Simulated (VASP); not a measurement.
# LiPb (R-3m) in VASP: notebook

LiPb is run at these levels: r2SCAN; tasks: single point.

Everything below comes from runs of VASP 6.6.1. Logs are shortened: lines on timing, memory, paths and dates and some standing lists are left out, and cuts for length are marked.

## (1) The cell of the first run

Symmetry: R-3m, No. 166, trigonal system. The conventional cell has a = 5.062 Å, b = 5.062 Å, c = 6.002 Å, α = 90.00°, β = 90.00°, γ = 120.00°. Within 4.0 Å of Li (site symmetry -3m) lie 8 Pb at 3.00 to 3.09 Å and 6 Li at 3.54 Å. Within 4.0 Å of Pb (site symmetry -3m) lie 8 Li at 3.00 to 3.09 Å and 6 Pb at 3.54 Å.

## (2) Single point, r2SCAN (strain +0.015 along x and y, -0.030 along z)

The input, POSCAR:

```
LiPb
1.0
    2.5309027882      1.4612174060      2.0007899000
   -2.5309027882      1.4612174060      2.0007899000
    0.0000000000     -2.9224348121      2.0007899000
Li Pb
1 1
Direct
    0.5000000000      0.5000000000      0.5000000000
    0.0000000000      0.0000000000      0.0000000000
```

The input, INCAR.step1:

```
SYSTEM = LiPb
ALGO = Normal
EDIFF = 1E-4
ENCUT = 520
GGA = PE
ISMEAR = 0
LASPH = .TRUE.
LCHARG = .FALSE.
LREAL = .FALSE.
LWAVE = .TRUE.
NBANDS = 16
NELM = 100
PREC = Accurate
SIGMA = 0.15
```

The input, INCAR.step2:

```
SYSTEM = LiPb
ALGO = Normal
EDIFF = 1E-7
ENCUT = 520
ISIF = 2
ISMEAR = 0
ISTART = 1
LASPH = .TRUE.
LCHARG = .TRUE.
LELF = .TRUE.
LMIXTAU = .TRUE.
LREAL = .FALSE.
LVHAR = .TRUE.
LWAVE = .FALSE.
METAGGA = R2SCAN
NBANDS = 16
NELM = 100
PREC = Accurate
SIGMA = 0.15
```

The input, KPOINTS:

```
k-points
0
G
  12 12 12
  0 0 0
```

Potentials or basis: VASP PAW PBE potentials, release 64 (Li_sv, Pb_d).

Started as:

```
cat potpaw_PBE.64/Li_sv/POTCAR potpaw_PBE.64/Pb_d/POTCAR > POTCAR
cp INCAR.step1 INCAR
mpirun -np 1 vasp_std > vasp.out
cp INCAR.step2 INCAR
mpirun -np 1 vasp_std > vasp.out
```

OUTCAR:

```text
SYSTEM = LiPb
   EDIFF = 1E-7
   ENCUT = 520
   ISIF = 2
   ISMEAR = 0
   ISTART = 1
   LASPH = .TRUE.
   LREAL = .FALSE.
   METAGGA = R2SCAN
   NELM = 100
   PREC = Accurate

 ion  position               nearest neighbor table
   1  0.500  0.500  0.500-   2 3.00   2 3.00   2 3.09   2 3.09   2 3.09   2 3.09   2 3.09   2 3.09

   2  0.000  0.000  0.000-   1 3.00   1 3.00   1 3.09   1 3.09   1 3.09   1 3.09   1 3.09   1 3.09

  LATTYP: Found a trigonal (rhomboedric) cell.
 ALAT       =     3.5417206913
 COS(alpha) =    -0.0212975894

  Lattice vectors:

 A1 = (   2.5309027882,   1.4612174060,   2.0007899000)
 A2 = (  -2.5309027882,   1.4612174060,   2.0007899000)
 A3 = (   0.0000000000,  -2.9224348121,   2.0007899000)

Analysis of symmetry for initial positions (statically):
=====================================================================
 Subroutine PRICEL returns:
 Original cell was already a primitive cell.

 Routine SETGRP: Setting up the symmetry group for a
 trigonal (rhombohedral) supercell.

 Subroutine GETGRP returns: Found 12 space group operations
 (whereof 12 operations were pure point group operations)
 out of a pool of 12 trial point group operations.

The static configuration has the point symmetry D_3d.

Analysis of symmetry for dynamics (positions and initial velocities):
=====================================================================
 Subroutine PRICEL returns:
 Original cell was already a primitive cell.

 Routine SETGRP: Setting up the symmetry group for a
 trigonal (rhombohedral) supercell.

 Subroutine GETGRP returns: Found 12 space group operations
 (whereof 12 operations were pure point group operations)
 out of a pool of 12 trial point group operations.

The dynamic configuration has the point symmetry D_3d.

 Subroutine INISYM returns: Found 12 space group operations
 (whereof 12 operations are pure point group operations),
 and found     1 'primitive' translations

----------------------------------------------------------------------------------------

                                     Primitive cell

  volume of cell :      44.3959

  direct lattice vectors                    reciprocal lattice vectors
     2.530902788  1.461217406  2.000789900     0.197557963  0.114060143  0.166600868
    -2.530902788  1.461217406  2.000789900    -0.197557963  0.114060143  0.166600868
     0.000000000 -2.922434812  2.000789900     0.000000000 -0.228120287  0.166600868

  length of vectors
     3.541720691  3.541720691  3.541720691     0.282479582  0.282479582  0.282479582

  position of ions in fractional coordinates (direct lattice)
     0.500000000  0.500000000  0.500000000
     0.000000000  0.000000000  0.000000000

  ion indices of the primitive-cell ions
   primitive index   ion index
                 1           1
                 2           2

----------------------------------------------------------------------------------------

 KPOINTS: k-points

Automatic generation of k-mesh.
 Grid dimensions read from file:
 generate k-points for:   12   12   12

 Generating k-lattice:

  Cartesian coordinates                     Fractional coordinates (reciprocal lattice)
     0.016463164  0.009505012  0.013883406     0.083333333  0.000000000  0.000000000
    -0.016463164  0.009505012  0.013883406     0.000000000  0.083333333  0.000000000
     0.000000000 -0.019010024  0.013883406     0.000000000  0.000000000  0.083333333

  Length of vectors
     0.023539965  0.023539965  0.023539965

  Shift w.r.t. Gamma in fractional coordinates (k-lattice)
     0.000000000  0.000000000  0.000000000

 Subroutine IBZKPT returns following result:
 ===========================================

 Found    189 irreducible k-points:

 Following reciprocal coordinates:
            Coordinates               Weight
  0.000000  0.000000  0.000000      1.000000
  0.083333 -0.000000  0.000000      6.000000
  0.166667 -0.000000  0.000000      6.000000
  0.250000 -0.000000  0.000000      6.000000
  0.333333  0.000000 -0.000000      6.000000
  0.416667 -0.000000  0.000000      6.000000
[... 16 lines left out ...]
  0.500000  0.166667  0.000000     12.000000
 -0.416667  0.166667  0.000000     12.000000
 [... further k-points ...]
   k-points           NKPTS =    189   k-points in BZ     NKDIM =    189   number of bands    NBANDS=     16
   number of dos      NEDOS =    301   number of ions     NIONS =      2
   total plane-waves  NPLWV =  21952
   dimension x,y,z NGX =    28 NGY =   28 NGZ =   28
   dimension x,y,z NGXF=    56 NGYF=   56 NGZF=   56
   ions per type =               1   1
   NGX,Y,Z   is equivalent  to a cutoff of  13.14, 13.14, 13.14 a.u.
   NGXF,Y,Z  is equivalent  to a cutoff of  26.29, 26.29, 26.29 a.u.
 SYSTEM =  LiPb
   PREC   = accura    normal or accurate (medium, high low for compatibility)
   ISTART =      1    job   : 0-new  1-cont  2-samecut
   ICHARG =      0    charge: 1-file 2-atom 10-const
   ISPIN  =      1    spin polarized calculation?
   LNONCOLLINEAR =      F non collinear calculations
   LSORBIT =      F    spin-orbit coupling
   LASPH  =      T    aspherical Exc in radial PAW
   ENCUT  =  520.0 eV  38.22 Ry    6.18 a.u.   6.59  6.59  6.59*2*pi/ulx,y,z
   NELM   =    100;   NELMIN=  2; NELMDL=  0     # of ELM steps
   EDIFF  = 0.1E-06   stopping-criterion for ELM
   LREAL  =      F    real-space projection
   EDIFFG = 0.1E-05   stopping-criterion for IOM
   NSW    =      0    number of steps for IOM
   IBRION =     -1    ionic relax: 0-MD 1-quasi-New 2-CG
   NFREE  =      0    steps in history (QN), initial steepest desc. (CG)
   ISIF   =      2    stress and relaxation
   ISYM   =      2    0-nonsym 1-usesym 2-fastsym
   POTIM  = 0.5000    time-step for ionic-motion
   TEBEG  =    0.0;   TEEND  =   0.0 temperature during run
   PSTRESS=    0.0 pullay stress
   NELECT =      17.0000    total number of electrons
   NUPDOWN=      -1.0000    fix difference up-down
   EMIN   =  10.00;   EMAX   =-10.00  energy-range for DOS
   EFERMI =   0.00;   METHOD = LEGACY
   ISMEAR =     0;   SIGMA  =   0.15  broadening in eV -4-tet -1-fermi 0-gaus
   EFERMI_NEDOS =   21; number of points for ismear=-14 and -15
   IALGO  =     38    algorithm
   IMIX   =      4    mixing-type and parameters
     AMIX     =   0.40;   BMIX     =  1.00
     AMIX_MAG =   1.60;   BMIX_MAG =  1.00
  volume/ion in A,a.u.               =      22.20       149.80
  Fermi-wavevector in a.u.,A,eV,Ry     =   1.188804  2.246513 19.228489  1.413254
  Thomas-Fermi vector in A             =   2.324925
   LORBIT       =      0    0 simple, 1 ext, 2 COOP (PROOUT), +10 PAW based schemes
   METAGGA = R2SCAN    functional components
   LHFCALC =     F    Hartree Fock is set to
   AEXX    =    0.0000 exact exchange contribution
   IVDW    =     0    specifies the selected vdW correction
   LEPSILON=     F    determine dielectric tensor
   LRPA    =     F    only Hartree local field effects (RPA)
 non-spin polarized calculation
 Gauss-broadening in eV      SIGMA  =   0.15
  energy-cutoff  :      520.00
  volume of cell :       44.40
 maximum number of plane-waves:      1217
 NGX is ok and might be reduce to    28
   NGX = 13   NGY = 13   NGZ = 13

 number of electron      17.0000020 magnetization

 Free energy of the ion-electron system (eV)
  ---------------------------------------------------
  ext. energy  EPLUGINS =         0.00000000
  ---------------------------------------------------
  free energy    TOTEN  =       -59.31833657 eV

  energy without entropy =      -59.30896377  energy(sigma->0) =      -59.31365017

 E-fermi :   5.5356     XC(G=0): -10.1775

 val. band max:        5.5306354273   @ k =   0.1667  -0.0000   0.0000
 cond. band min:       5.5542668427   @ k =  -0.2500   0.4167   0.0833
 fundamental gap:      0.0236314154
 Fermi energy:         5.5355850526

 k-point     1 :       0.0000    0.0000    0.0000
  band No.  band energies     occupation
      1     -43.0272      2.00000
      2     -11.9944      2.00000
      3     -11.9944      2.00000
      4     -11.7332      2.00000
      5     -11.7275      2.00000
      6     -11.7275      2.00000
[... 8 lines left out ...]
     15      19.1132      0.00000
     16      19.8917      0.00000

 k-point     2 :       0.0833   -0.0000    0.0000
  band No.  band energies     occupation
      1     -43.0271      2.00000
      2     -11.9933      2.00000
      3     -11.9785      2.00000
      4     -11.7378      2.00000
      5     -11.7332      2.00000
      6     -11.7282      2.00000
[... 8 lines left out ...]
     15      18.7286      0.00000
     16      19.4538      0.00000

 k-point     3 :       0.1667   -0.0000    0.0000
  band No.  band energies     occupation
      1     -43.0269      2.00000
      2     -11.9903      2.00000
      3     -11.9353      2.00000
      4     -11.7531      2.00000
      5     -11.7487      2.00000
      6     -11.7273      2.00000
[... 8 lines left out ...]
     15      17.6336      0.00000
     16      18.5800      0.00000

 k-point     4 :       0.2500   -0.0000    0.0000
  band No.  band energies     occupation
      1     -43.0266      2.00000
      2     -11.9863      2.00000
      3     -11.8769      2.00000
      4     -11.7744      2.00000
      5     -11.7697      2.00000
      6     -11.7256      2.00000
[... 8 lines left out ...]
     15      16.9027      0.00000
     16      18.1446      0.00000
[... 324 lines left out ...]
 k-point    22 :       0.4167    0.1667   -0.0000
  band No.  band energies     occupation
      1     -43.0257      2.00000
      2     -11.9393      2.00000
      3     -11.8360      2.00000
      4     -11.8056      2.00000
      5     -11.7487      2.00000
      6     -11.7421      2.00000
[... 8 lines left out ...]
     15      17.2283      0.00000
     16      18.1930      0.00000

 k-point    23 :       0.5000    0.1667    0.0000
  band No.  band energies     occupation
      1     -43.0256      2.00000
      2     -11.9380      2.00000
      3     -11.8425      2.00000
      4     -11.8110      2.00000
      5     -11.7427      2.00000
      6     -11.7317      2.00000
[... 8 lines left out ...]
     15      17.4055      0.00000
     16      17.9523      0.00000

 k-point    24 :      -0.4167    0.1667    0.0000
  band No.  band energies     occupation
      1     -43.0257      2.00000
      2     -11.9392      2.00000
      3     -11.8369      2.00000
      4     -11.8055      2.00000
      5     -11.7483      2.00000
      6     -11.7420      2.00000
[... 8 lines left out ...]
     15      16.8336      0.00000
     16      18.7977      0.00000

 [... further k-points ...]
[... 5 lines left out ...]
  --------------------------------------------------------------------------------------
  -------------------------------------------------------------------------------------
  Total       -0.1340711     -0.1340711      0.2520259      0.0000000     -0.0000000      0.0000000
  in kB       -4.8384099     -4.8384099      9.0952081      0.0000000     -0.0000000      0.0000000
  external PRESSURE =      -0.1938706 kB  Pullay stress =       0.0000000 kB

 VOLUME and BASIS-vectors are now :
 -----------------------------------------------------------------------------
  energy-cutoff  :      520.00
  volume of cell :       44.40
      direct lattice vectors                 reciprocal lattice vectors
     2.530902788  1.461217406  2.000789900     0.197557963  0.114060143  0.166600868
    -2.530902788  1.461217406  2.000789900    -0.197557963  0.114060143  0.166600868
     0.000000000 -2.922434812  2.000789900     0.000000000 -0.228120287  0.166600868

 POSITION                                       TOTAL-FORCE (eV/Angst)
 -----------------------------------------------------------------------------------
      0.00000     -0.00000      3.00118        -0.000000     -0.000000      0.000000
      0.00000      0.00000      0.00000         0.000000      0.000000     -0.000000
 -----------------------------------------------------------------------------------
    total drift:                               -0.000000     -0.000000      0.000000

  FREE ENERGIE OF THE ION-ELECTRON SYSTEM (eV)
  ---------------------------------------------------
  free  energy   TOTEN  =       -59.3183365681 eV

  energy  without entropy=      -59.3089637724  energy(sigma->0) =      -59.31365017
```

Wall time 8.6 min (1 thread of Intel Xeon Platinum 8259CL at 2.50GHz (Skylake/Cascade Lake), shared host); peak memory 0.26 GiB.

Results:

```
Free energy            : -59.3183 eV
Band gap on the k mesh : zero (an odd number of electrons rules out a gap without spin polarisation)
```

Caveat: the cell differs from its parent crystal (strain +0.015 along x and y, -0.030 along z); the cutoff is under 1.25 times the usual one of these potentials, so pressure, stress and relaxed cells hold a basis-set (Pulay) error; the PAW data sets were made with another functional, which shifts forces and pressure a little; spin-orbit coupling is left out, which moves the levels of the heavy elements.

## (3) Single point, r2SCAN (strain +0.000 along x and y, +0.015 along z)

The input, POSCAR:

```
LiPb
1.0
    2.4935002839      1.4396230601      2.0936100500
   -2.4935002839      1.4396230601      2.0936100500
    0.0000000000     -2.8792461203      2.0936100500
Li Pb
1 1
Direct
    0.5000000000      0.5000000000      0.5000000000
    0.0000000000      0.0000000000      0.0000000000
```

The input, INCAR.step1:

```
SYSTEM = LiPb
PREC = Accurate ; ENCUT = 520
ISMEAR = 0 ; SIGMA = 0.15
LREAL = .FALSE. ; LASPH = .TRUE.
NELM = 100 ; NBANDS = 16
GGA = PE ; ALGO = Normal
EDIFF = 1E-4 ; LWAVE = .TRUE.
LCHARG = .FALSE.
```

The input, INCAR.step2:

```
SYSTEM = LiPb
PREC = Accurate ; ENCUT = 520
EDIFF = 1E-6 ; ISMEAR = 0
SIGMA = 0.15 ; LREAL = .FALSE.
LASPH = .TRUE. ; NELM = 100
ALGO = Normal ; ISIF = 2
LWAVE = .FALSE. ; LCHARG = .FALSE.
METAGGA = R2SCAN ; LMIXTAU = .TRUE.
NBANDS = 16 ; ISTART = 1
```

The input, KPOINTS:

```
Automatic mesh
0
G
  12 12 12
  0 0 0
```

Potentials or basis: VASP PAW PBE potentials, release 64 (Li_sv, Pb_d).

Started as:

```
cat potpaw_PBE.64/Li_sv/POTCAR potpaw_PBE.64/Pb_d/POTCAR > POTCAR
cp INCAR.step1 INCAR
mpirun -np 1 vasp_std > vasp.out
cp INCAR.step2 INCAR
mpirun -np 1 vasp_std > vasp.out
```

OUTCAR:

```text
SYSTEM = LiPb
   PREC = Accurate
   ENCUT = 520
   EDIFF = 1E-6
   ISMEAR = 0
   LREAL = .FALSE.
   LASPH = .TRUE.
   NELM = 100
   ISIF = 2
   METAGGA = R2SCAN
   ISTART = 1

 ion  position               nearest neighbor table
   1  0.500  0.500  0.500-   2 3.06   2 3.06   2 3.06   2 3.06   2 3.06   2 3.06   2 3.14   2 3.14

   2  0.000  0.000  0.000-   1 3.06   1 3.06   1 3.06   1 3.06   1 3.06   1 3.06   1 3.14   1 3.14

  LATTYP: Found a trigonal (rhomboedric) cell.
 ALAT       =     3.5599524242
 COS(alpha) =     0.0187934207

  Lattice vectors:

 A1 = (   2.4935002839,   1.4396230601,   2.0936100500)
 A2 = (  -2.4935002839,   1.4396230601,   2.0936100500)
 A3 = (   0.0000000000,  -2.8792461203,   2.0936100500)

Analysis of symmetry for initial positions (statically):
=====================================================================
 Subroutine PRICEL returns:
 Original cell was already a primitive cell.

 Routine SETGRP: Setting up the symmetry group for a
 trigonal (rhombohedral) supercell.

 Subroutine GETGRP returns: Found 12 space group operations
 (whereof 12 operations were pure point group operations)
 out of a pool of 12 trial point group operations.

[... 157 lines left out ...]
  ---------------------------------------------------
  free energy    TOTEN  =       -59.31860297 eV

  energy without entropy =      -59.30949093  energy(sigma->0) =      -59.31404695

 E-fermi :   5.3873     XC(G=0): -10.1054

 val. band max:        5.3820184038   @ k =   0.2500   0.2500   0.2500
 cond. band min:       5.3886875782   @ k =   0.4167   0.2500   0.0833
 fundamental gap:      0.0066691745
 Fermi energy:         5.3872742586

 k-point     1 :       0.0000    0.0000    0.0000
  band No.  band energies     occupation
      1     -43.1752      2.00000
      2     -12.1159      2.00000
      3     -12.1159      2.00000
      4     -11.8648      2.00000
      5     -11.8648      2.00000
      6     -11.8612      2.00000
[... 433 lines left out ...]
      3     -11.9650      2.00000
      4     -11.9363      2.00000
      5     -11.8809      2.00000
      6     -11.8753      2.00000
[... 8 lines left out ...]
     15      16.9573      0.00000
     16      17.9833      0.00000

 [... further k-points ...]
[... 5 lines left out ...]
  --------------------------------------------------------------------------------------
  -------------------------------------------------------------------------------------
  Total       -0.0768464     -0.0768464     -0.3436851      0.0000000      0.0000000      0.0000000
  in kB       -2.7304146     -2.7304146    -12.2114160      0.0000000      0.0000000      0.0000000
  external PRESSURE =      -5.8907484 kB  Pullay stress =       0.0000000 kB

 VOLUME and BASIS-vectors are now :
 -----------------------------------------------------------------------------
  energy-cutoff  :      520.00
  volume of cell :       45.09
      direct lattice vectors                 reciprocal lattice vectors
     2.493500284  1.439623060  2.093610050     0.200521333  0.115771045  0.159214622
    -2.493500284  1.439623060  2.093610050    -0.200521333  0.115771045  0.159214622
     0.000000000 -2.879246120  2.093610050     0.000000000 -0.231542091  0.159214622

 POSITION                                       TOTAL-FORCE (eV/Angst)
 -----------------------------------------------------------------------------------
      0.00000     -0.00000      3.14042        -0.000000     -0.000000      0.000000
      0.00000      0.00000      0.00000         0.000000      0.000000     -0.000000
 -----------------------------------------------------------------------------------
    total drift:                               -0.000000     -0.000000      0.000000

  FREE ENERGIE OF THE ION-ELECTRON SYSTEM (eV)
  ---------------------------------------------------
  free  energy   TOTEN  =       -59.3186029707 eV

  energy  without entropy=      -59.3094909312  energy(sigma->0) =      -59.31404695
```

Run time: 6.6 min. Hardware: 1 thread of Intel Xeon Platinum 8259CL at 2.50GHz (Skylake/Cascade Lake), shared host; peak memory 0.26 GiB.

Results:

```
Free energy            : -59.3186 eV
Band gap on the k mesh : zero (an odd number of electrons rules out a gap without spin polarisation)
```

Levels at points of the mesh, in eV from the Fermi level:
```tsv
k point	band 7	band 8	band 9	band 10	band 11	band 12
(0.00, 0.00, 0.00)	-11.01	2.31	2.31	2.53	6.13	6.70
(0.50, 0.00, 0.00)	-9.41	-4.17	4.62	4.75	6.48	7.87
(0.50, 0.50, 0.00)	-7.63	-3.01	-2.87	2.62	6.57	9.16
(0.50, 0.50, 0.50)	-5.98	-0.91	-0.68	-0.68	2.66	2.88
```

Caveat: the cell differs from its parent crystal (strain +0.000 along x and y, +0.015 along z); the cutoff is under 1.25 times the usual one of these potentials, so pressure, stress and relaxed cells hold a basis-set (Pulay) error; the PAW data sets were made with another functional, which shifts forces and pressure a little; spin-orbit coupling is left out, which moves the levels of the heavy elements.

(Continued in part 2 of 2.)

The gap in the log of VASP goes by the Fermi energy; the results here count the filled bands.